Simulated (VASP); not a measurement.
KMgH$_{3}$ in VASP 6.6.1, single-point calculation

INCAR

```
METAGGA = R2SCAN
LWAVE = .FALSE.
IBRION = -1
SIGMA = 0.01
ISIF = 2
ALGO = Normal
ENCUT = 520
LASPH = .TRUE.
NSW = 0
LCHARG = .FALSE.
LREAL = .FALSE.
ISMEAR = -5
EDIFF = 1E-7
PREC = Accurate
NELM = 61
NBANDS = 15
```

KPOINTS

```
KPOINTS created by Atomic Simulation Environment
0
Gamma
2 1 1
0 0 0
```

POSCAR

```
K  Mg H
 1.0000000000000000
     3.9919940817734805   -0.0000000000000000   -0.0000000000000000
    -0.0000000000000000    3.9919940817734805    0.0000000000000000
    -0.0000000000000000    0.0000000000000000    3.9919940817734805
 K   Mg  H
   1   1   3
Cartesian
  0.0000000000000000 -0.0000000000000000  0.0000000000000000
  1.9959970408867402  1.9959970408867402  1.9959970408867402
 -0.0000000000000000  1.9959970408867402  1.9959970408867402
  1.9959970408867402  0.0000000000000000  1.9959970408867402
  1.9959970408867402  1.9959970408867402 -0.0000000000000000
```

The recommended PBE PAW datasets give the neutral cell 14 valence electrons.

Command

```
mpirun -np 1 vasp_std
```

Task: How does this run end, and what does it give?

Result: VASP stopped before the first electronic step.

Standard output (part)

```
POSCAR found type information on POSCAR K MgH
 POSCAR found :  3 types and       5 ions
 LDA part: xc-table for (None), standard interpolation
|     Your reciprocal lattice and k-lattice belong to different lattice       |
|     classes:                                                                |
|        The reciprocal lattice is simple cubic,                              |
|        whereas your k-lattice is simple tetragonal.                         |
|     Results are often still useful ...                                      |
|     EEEEEEE  RRRRRR   RRRRRR   OOOOOOO  RRRRRR      ###     ###     ###     |
|     E        R     R  R     R  O     O  R     R     ###     ###     ###     |
|     E        R     R  R     R  O     O  R     R     ###     ###     ###     |
|     EEEEE    RRRRRR   RRRRRR   O     O  RRRRRR       #       #       #      |
|     E        R    R   R    R   O     O  R    R      ###     ###     ###     |
|     EEEEEEE  R     R  R     R  OOOOOOO  R     R     ###     ###     ###     |
|     IBZKPT: tetrahedron method fails for NKPT<4. NKPT = 2                   |
|       ---->  I REFUSE TO CONTINUE WITH THIS SICK JOB ... BYE!!! <----       |
```

The fault: tetrahedra on too few k points.

Time and hardware: the VASP run behind this (5 atoms in its input) lasted 0.7 s of wall time on one MPI rank of Intel Xeon Platinum 8488C. The host was shared with other jobs, which can slow a run.
